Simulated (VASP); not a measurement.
# HfC: free energy less that at the narrowest width against fermi-Dirac width σ, fitted and tested on a withheld row

The database entry behind the starting cell differs from later determinations by our own check (about 0.2 % long), so it need not match the best structure at ambient conditions.

System: HfC, 1 Hf and 1 C in the cell. From the study “How smearing and PAW data sets change a VASP run on HfC”.

Method: convergence of LDA results with the smearing; plane waves and PAW (VASP 6.6.1).

One cell and one 7×7×7 mesh.

Computed values, one withheld:

```
Fermi-Dirac width σ (eV)  free energy less that at the narrowest width (meV/atom)
                    0.01                                                     0.00
                    0.05                                                    -1.42
                     0.1                                                    -3.91
                     0.2                                                        ?
                     0.5                                                   -86.94
```

**Question.** Fit the rows given and predict the free energy less that at the narrowest width at fermi-Dirac width σ = 0.2 eV.

**Law.** In a metal whose density of states N is smooth at the Fermi level, smearing lowers the free energy by π² N σ²/6; the slope and curvature of N add a term in σ⁴, so the fit is a parabola in s = σ². In symbols, F = c0 + c1 s + c2 s², with free energy less that at the narrowest width in meV/atom.

**Fit.** Least squares on 4 rows gives c0 = -0.17812, c1 = -381.784 and c2 = 138.949.

```
Fermi-Dirac width σ (eV)         s  computed      fit  computed − fit
                    0.01  1.000e-4      0.00   -0.216           0.216
                    0.05    0.0025     -1.42   -1.132          -0.288
                     0.1      0.01     -3.91   -3.982           0.072
                     0.5      0.25    -86.94  -86.940           0.000
```

The linear term gives N = 0.23 states per eV and atom, an average over the width; on a finite mesh the narrowest widths see single levels, not a smooth N.

**Prediction.** At fermi-Dirac width σ = 0.2 eV, s = 0.04, so the law predicts -15.227 meV/atom. The computed value is -12.15 meV/atom, 3.077 above the prediction. The row lies between fitted rows, so this is an interpolation.

So the prediction fails: the law follows the fitted rows but not this one.

Measured cost of this study's runs, whether or not they are used above (VASP, SCF, LDA, HfC, 2 atoms, k-mesh 7×7×7, cutoff 520 eV): 11 runs, 8.8 to 10 s each, on 2 MPI ranks of AMD EPYC 9R45 (Zen 5), shared host.

[Lines on the potential files, build, host, timing and source positions are cut from VASP's logs without a mark.]

[Logs are printed without paths, hosts, clocks, repeated set-up lines and the standing remarks that a program may print on its own settings, such as how far it seeks lower states.]

[Hosts, paths, dates, database ids (printed as entryN), source tags and the programs' standing remarks are cut or masked in the printed files.]

[A measured line is paired with the nearest computed mode of its activity, which favours agreement.]

[In band tables of VASP the shares of atoms and orbitals are scaled to a sum of 1 inside the atoms' spheres.]
